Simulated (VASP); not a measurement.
# A VASP study of PbAu2 (PBEsol): structure first, properties next

What structure and properties does PBEsol give PbAu2, and how near are they to the measured ones? The steps: full relaxation (PBEsol), density, ELF and potential (PBEsol), band structure (PBEsol), density of states (PBEsol), volume scan with PBEsol, fit for PBEsol and zone-centre phonons (PBEsol). Left out of this account: 1 further run (relaxation: a spoilt try). The start is a cell from a database of measured crystal structures.

Program: VASP 6.6.1. Level of theory: PBEsol; plane waves and PAW (Pb_d, Au). Results are calculated unless marked as measured.

The experiments to compare with:

For Au2Pb, cubic Laves phase (literature value for cubic Au2Pb, 300 K), “Superconducting density of states and bandstructure at the surface of the candidate topological superconductor Au2Pb” (2022, arxiv:2205.07094) quotes earlier work: lattice constant a (a of the room temperature cubic phase) 7.9141 ± 0.0002 Å [literature value quoted from an earlier work; room-temperature cell, not the …].

The database entry behind the starting cell is an old determination (1934), so it need not match the best structure at ambient conditions.

## Step 1: The structure

Before any relaxation, the start is as follows. Symmetry: Fd-3m, No. 227, cubic system. Conventional cell: a = 7.927 Å, b = 7.927 Å, c = 7.927 Å, α = 90.00°, β = 90.00°, γ = 90.00°. Nearest to Pb lie 12 Au at 3.29 Å and 4 Pb at 3.43 Å. Au has 6 Au at 2.80 Å and 6 Pb at 3.29 Å nearest. Farther neighbours are not listed.

## Step 2: Full relaxation (PBEsol)

Properties are meant for the cell that this level of theory prefers, so cell and atoms are relaxed first (ISIF = 3) until forces and stress are small; EDIFFG sets the threshold. PBEsol restores the gradient expansion of exchange and is tuned for the cells of solids.

INCAR reads:

```
SYSTEM = PbAu2
PREC = Accurate
ENCUT = 400
EDIFF = 1E-06
NELM = 100
ISMEAR = 1
SIGMA = 0.2
LREAL = .FALSE.
ALGO = Normal
GGA = PS
NBANDS = 44
LASPH = .TRUE.
LORBIT = 11
LWAVE = .FALSE.
LCHARG = .FALSE.
KPAR = 4
IBRION = 2
NSW = 60
ISIF = 3
EDIFFG = -0.01
```

POSCAR reads:

```
PbAu2
1.0
    0.0000000000      3.9635000000      3.9635000000
    3.9635000000      0.0000000000      3.9635000000
    3.9635000000      3.9635000000      0.0000000000
Pb Au
2 4
Direct
    0.0000000000      0.0000000000      0.0000000000
    0.2500000000      0.2500000000      0.2500000000
    0.6250000000      0.6250000000      0.6250000000
    0.1250000000      0.6250000000      0.6250000000
    0.6250000000      0.6250000000      0.1250000000
    0.6250000000      0.1250000000      0.6250000000
```

KPOINTS reads:

```
Automatic mesh
0
Gamma
4 4 4
0 0 0
```

Potentials, in the order of the species: Pb_d and Au (PBE family, release 64).

Command:

```bash
> mpirun -np 4 vasp_std
```

The program printed:

```text
[banner, memory and clock lines left out]
running    4 mpi-ranks, on    1 nodes
 distrk:  each k-point on    1 cores,    4 groups
 distr:  one band on    1 cores,    1 groups

 POSCAR found type information on POSCAR PbAu
 POSCAR found :  2 types and       6 ions
|                                                                             |
|               ----> ADVICE to this user running VASP <----                  |
|                                                                             |
|     You enforced a specific xc type in the INCAR file but a different       |
|     [... a line on the potential file left out ...]
|     I HOPE YOU KNOW WHAT YOU ARE DOING!                                     |
|                                                                             |

 LDA part: xc-table for (Slater+PW92), standard interpolation
 POSCAR, INCAR and KPOINTS ok, starting setup
 FFT: planning ... GRIDC
 FFT: planning ... GRID_SOFT
 FFT: planning ... GRID
 WAVECAR not read
 entering main loop
       N       E                     dE             d eps       ncg     rms          rms(c)
DAV:   1     0.687471760161E+03    0.68747E+03   -0.29282E+04   704   0.154E+03
DAV:   2     0.443678610269E+02   -0.64310E+03   -0.61780E+03   752   0.437E+02
DAV:   3    -0.228589498396E+02   -0.67227E+02   -0.64393E+02   792   0.163E+02
DAV:   4    -0.255059816438E+02   -0.26470E+01   -0.26305E+01   824   0.307E+01
DAV:   5    -0.256169552727E+02   -0.11097E+00   -0.11094E+00   948   0.665E+00    0.155E+01
DAV:   6    -0.240447427692E+02    0.15722E+01   -0.59150E+00   792   0.133E+01    0.108E+01
DAV:   7    -0.239732790014E+02    0.71464E-01   -0.25584E-01   840   0.308E+00    0.562E+00
DAV:   8    -0.239473765627E+02    0.25902E-01   -0.73857E-02   944   0.163E+00    0.427E-01
DAV:   9    -0.239460153973E+02    0.13612E-02   -0.70142E-03   920   0.744E-01    0.114E-01
DAV:  10    -0.239459158405E+02    0.99557E-04   -0.96691E-04   944   0.223E-01    0.240E-02
DAV:  11    -0.239459213463E+02   -0.55058E-05   -0.28131E-05   864   0.409E-02    0.420E-03
DAV:  12    -0.239459215717E+02   -0.22534E-06   -0.14508E-06   468   0.773E-03
   1 F= -.23945922E+02 E0= -.23949980E+02  d E =-.239459E+02
 curvature:   0.00 expect dE= 0.000E+00 dE for cont linesearch  0.000E+00
 trial: gam= 0.00000 g(F)=  0.304E-48 g(S)=  0.123E-01 ort = 0.000E+00 (trialstep = 0.100E+01)
 search vector abs. value=  0.123E-01
 bond charge predicted
       N       E                     dE             d eps       ncg     rms          rms(c)
DAV:   1    -0.242067185828E+02   -0.26080E+00   -0.60929E+00   756   0.226E+01    0.305E+00
DAV:   2    -0.239631638956E+02    0.24355E+00   -0.68486E-01   764   0.660E+00    0.124E+00
DAV:   3    -0.239474626467E+02    0.15701E-01   -0.52058E-02   864   0.190E+00    0.782E-01
DAV:   4    -0.239456636643E+02    0.17990E-02   -0.13489E-02   980   0.990E-01    0.151E-01
DAV:   5    -0.239456677384E+02   -0.40741E-05   -0.20640E-03   916   0.357E-01    0.120E-01
DAV:   6    -0.239455697825E+02    0.97956E-04   -0.47224E-04   784   0.121E-01    0.940E-03
DAV:   7    -0.239455712073E+02   -0.14247E-05   -0.23359E-05   928   0.310E-02    0.426E-03
DAV:   8    -0.239455713612E+02   -0.15394E-06   -0.84792E-07   396   0.936E-03
   2 F= -.23945571E+02 E0= -.23948821E+02  d E =0.350210E-03
 trial-energy change:    0.000350  1 .order    0.000243   -0.012301    0.012787
 step:   0.4839(harm=  0.4903)  dis= 0.00000  next Energy=   -23.948886 (dE=-0.296E-02)
 bond charge predicted
       N       E                     dE             d eps       ncg     rms          rms(c)
DAV:   1    -0.240189378204E+02   -0.73367E-01   -0.16029E+00   756   0.113E+01    0.155E+00
DAV:   2    -0.239533575746E+02    0.65580E-01   -0.18876E-01   768   0.346E+00    0.599E-01
DAV:   3    -0.239492680670E+02    0.40895E-02   -0.13966E-02   848   0.992E-01    0.360E-01
DAV:   4    -0.239488841109E+02    0.38396E-03   -0.33826E-03   976   0.492E-01    0.764E-02
DAV:   5    -0.239489141651E+02   -0.30054E-04   -0.48873E-04   932   0.183E-01    0.583E-02
DAV:   6    -0.239488932459E+02    0.20919E-04   -0.12011E-04   848   0.684E-02    0.363E-03
DAV:   7    -0.239488933790E+02   -0.13318E-06   -0.52404E-06   704   0.135E-02
   3 F= -.23948893E+02 E0= -.23952594E+02  d E =-.297181E-02
 curvature:  -0.25 expect dE=-0.589E-08 dE for cont linesearch -0.589E-08
 trial: gam= 0.00000 g(F)=  0.217E-47 g(S)=  0.240E-07 ort =-0.172E-04 (trialstep = 0.897E+00)
 search vector abs. value=  0.241E-07
 reached required accuracy - stopping structural energy minimisation
```

Elapsed: 34 s, on 4 MPI ranks of Intel Xeon Platinum 8259CL at 2.50GHz (Skylake/Cascade Lake), shared host; peak memory 0.98 GiB.

Lines that name or quote the potential files are left out of all logs, and their timing lines are given in words.

From OUTCAR (step 2):

```text
ion  position               nearest neighbor table
   1  0.000  0.000  0.000-   3 3.29   5 3.29   3 3.29   5 3.29   4 3.29   6 3.29   4 3.29   6 3.29
                             6 3.29   3 3.29   5 3.29   4 3.29   2 3.43   2 3.43   2 3.43   2 3.43
   2  0.250  0.250  0.250-   4 3.29   6 3.29   4 3.29   6 3.29   3 3.29   5 3.29   3 3.29   5 3.29
                             3 3.29   5 3.29   4 3.29   6 3.29   1 3.43   1 3.43   1 3.43   1 3.43
   3  0.625  0.625  0.625-   4 2.80   5 2.80   6 2.80   5 2.80   6 2.80   4 2.80   1 3.29   2 3.29
                             1 3.29   2 3.29   1 3.29   2 3.29
   4  0.125  0.625  0.625-   3 2.80   5 2.80   6 2.80   3 2.80   5 2.80   6 2.80   2 3.29   2 3.29
                             1 3.29   1 3.29   2 3.29   1 3.29
   5  0.625  0.625  0.125-   3 2.80   3 2.80   4 2.80   6 2.80   6 2.80   4 2.80   1 3.29   2 3.29
                             1 3.29   2 3.29   1 3.29   2 3.29
   6  0.625  0.125  0.625-   3 2.80   5 2.80   3 2.80   4 2.80   5 2.80   4 2.80   2 3.29   2 3.29
                             1 3.29   1 3.29   1 3.29   2 3.29

  LATTYP: Found a face centered cubic cell.
 ALAT       =     7.9270000000

 Subroutine GETGRP returns: Found 48 space group operations
 (whereof 24 operations were pure point group operations)

The static configuration has the point symmetry T_d .
 The point group associated with its full space group is O_h .

 Found      8 irreducible k-points:

   k-points           NKPTS =      8   k-points in BZ     NKDIM =      8   number of bands    NBANDS=     44

   dimension x,y,z NGX =    40 NGY =   40 NGZ =   40
   dimension x,y,z NGXF=    80 NGYF=   80 NGZF=   80

   ENCUT  =  400.0 eV  29.40 Ry    5.42 a.u.   9.14  9.14  9.14*2*pi/ulx,y,z

   NELECT =      72.0000    total number of electrons

 k-points in reciprocal lattice and weights: Automatic mesh
   0.00000000  0.00000000  0.00000000       0.016
   0.25000000  0.00000000  0.00000000       0.125
   0.50000000  0.00000000  0.00000000       0.062
   0.25000000  0.25000000  0.00000000       0.094
   0.50000000  0.25000000  0.00000000       0.375
  -0.25000000  0.25000000  0.00000000       0.188
   0.50000000  0.50000000  0.00000000       0.047
  -0.25000000  0.50000000  0.25000000       0.094

 average (electrostatic) potential at core
       1 -88.5713       2 -88.5713       3 -64.8859       4 -64.8859       5 -64.8859
       6 -64.8859

 E-fermi :   8.2927

 k-point     1 :       0.0000    0.0000    0.0000
  band No.  band energies     occupation
    ...
     32       6.9318      2.00000
     33       6.9318      2.00000
     34       7.4168      2.00000
     35       7.4168      2.00000
     36       7.4168      2.00000
     37       8.7629     -0.00439
     38       9.7585     -0.00000
     39       9.7585     -0.00000
     40       9.7585     -0.00000
     41      11.2399     -0.00000
    ...

 k-point     2 :       0.2500    0.0000    0.0000
  band No.  band energies     occupation
    ...
     32       5.9833      2.00000
     33       6.9316      2.00000
     34       7.0022      2.00000
     35       7.7326      2.00055
     36       7.7326      2.00055
     37       8.7319     -0.00808
     38       9.5241     -0.00000
     39       9.5241     -0.00000
     40      11.3518     -0.00000
     41      11.3518     -0.00000
    ...

 k-point     3 :       0.5000    0.0000    0.0000
  band No.  band energies     occupation
    ...
     32       5.4488      2.00000
     33       6.3318      2.00000
     34       6.9315      2.00000
     35       7.3999      2.00000
     36       7.3999      2.00000
     37       9.7306     -0.00000
     38       9.7306     -0.00000
     39      10.0978     -0.00000
     40      12.1851     -0.00000
     41      12.9669      0.00000
    ...

  Total       -0.0009985     -0.0009985     -0.0009985     -0.0000000      0.0000000     -0.0000000
  in kB       -0.0127398     -0.0127398     -0.0127398     -0.0000000      0.0000000     -0.0000000
  external PRESSURE =      -0.0127398 kB  Pullay stress =       0.0000000 kB

  energy-cutoff  :      400.00
  volume of cell :      125.57
      direct lattice vectors                 reciprocal lattice vectors
     0.000000000  3.974512690  3.974512690    -0.125801586  0.125801586  0.125801586
     3.974512690  0.000000000  3.974512690     0.125801586 -0.125801586  0.125801586
     3.974512690  3.974512690  0.000000000     0.125801586  0.125801586 -0.125801586

 POSITION                                       TOTAL-FORCE (eV/Angst)
 -----------------------------------------------------------------------------------
      0.00000      0.00000      0.00000         0.000000     -0.000000     -0.000000
      1.98726      1.98726      1.98726        -0.000000      0.000000      0.000000
      4.96814      4.96814      4.96814         0.000000     -0.000000      0.000000
      4.96814      2.98088      2.98088         0.000000     -0.000000      0.000000
      2.98088      2.98088      4.96814         0.000000     -0.000000      0.000000
      2.98088      4.96814      2.98088         0.000000     -0.000000      0.000000
 -----------------------------------------------------------------------------------
    total drift:                                0.000000      0.000000      0.000000

  FREE ENERGIE OF THE ION-ELECTRON SYSTEM (eV)
  ---------------------------------------------------
  free  energy   TOTEN  =       -23.9488933790 eV

  energy  without entropy=      -23.9599956078  energy(sigma->0) =      -23.95259412

 reached required accuracy - stopping structural energy minimisation

 total charge
# of ion       s       p       d       tot
------------------------------------------
    1        1.410   0.662   9.825  11.896
    2        1.410   0.662   9.825  11.896
    3        0.589   0.338   8.735   9.662
    4        0.589   0.338   8.735   9.662
    5        0.589   0.338   8.735   9.662
    6        0.589   0.338   8.735   9.662
--------------------------------------------------
tot          5.178   2.673  54.588  62.440

[... 3 further parts left out ...]
```

This mesh shows a gap, but another run on the same cell finds none, so it misses the points where the bands meet. The PAW data sets were made with PBE, which is usual practice but a small mismatch for other functionals. The run keeps the 48 symmetry operations of its start, so it cannot find a distortion of lower symmetry.

The steps of the relaxation:

```csv
step,energy less that of the first step (eV),largest force (eV/Å),pressure (GPa),volume (Å³)
1,0.0000,0.0000,0.92,124.53
2,0.0004,0.0000,-0.94,126.69
3,-0.0030,0.0000,0.00,125.57
```

```csv
"conventional cell, symmetrised",before,after,change
a (Å),7.927,7.949,+0.3 %
b (Å),7.927,7.949,+0.3 %
c (Å),7.927,7.949,+0.3 %
volume (Å³/atom),20.75,20.93,+0.8 %
```

The relaxed structure:

```xyz
6
Lattice="0.0000 3.9745 3.9745 3.9745 0.0000 3.9745 3.9745 3.9745 0.0000" Properties=species:S:1:pos:R:3 pbc="T T T"
Pb    0.0000    0.0000    0.0000
Pb    1.9873    1.9873    1.9873
Au    4.9681    4.9681    4.9681
Au    4.9681    2.9809    2.9809
Au    2.9809    2.9809    4.9681
Au    2.9809    4.9681    2.9809
```

This step gave:

```
electrons                       : 72
bands                           : 44
irreducible k-points            : 8
symmetry operations             : 48
free energy (TOTEN)             : -23.95 eV
energy at zero smearing         : -23.95 eV
Fermi energy                    : 8.293 eV
pressure                        : -0.001274 GPa
SCF cycles over all ionic steps : 27
```

It ends with forces that vanish by symmetry and a pressure of 0.00 GPa. The volume lies +0.8 % from that of the database's start.

(Part 1 of 5 ends here.)

[Lines on the potential files, build, host, timing and source positions are cut from VASP's logs without a mark.]

[Logs are printed without paths, hosts, clocks, repeated set-up lines and the standing remarks that a program may print on its own settings, such as how far it seeks lower states.]

[Hosts, paths, dates, database ids (printed as entryN), source tags and the programs' standing remarks are cut or masked in the printed files.]

[A measured line is paired with the nearest computed mode of its activity, which favours agreement.]

[In band tables of VASP the shares of atoms and orbitals are scaled to a sum of 1 inside the atoms' spheres.]
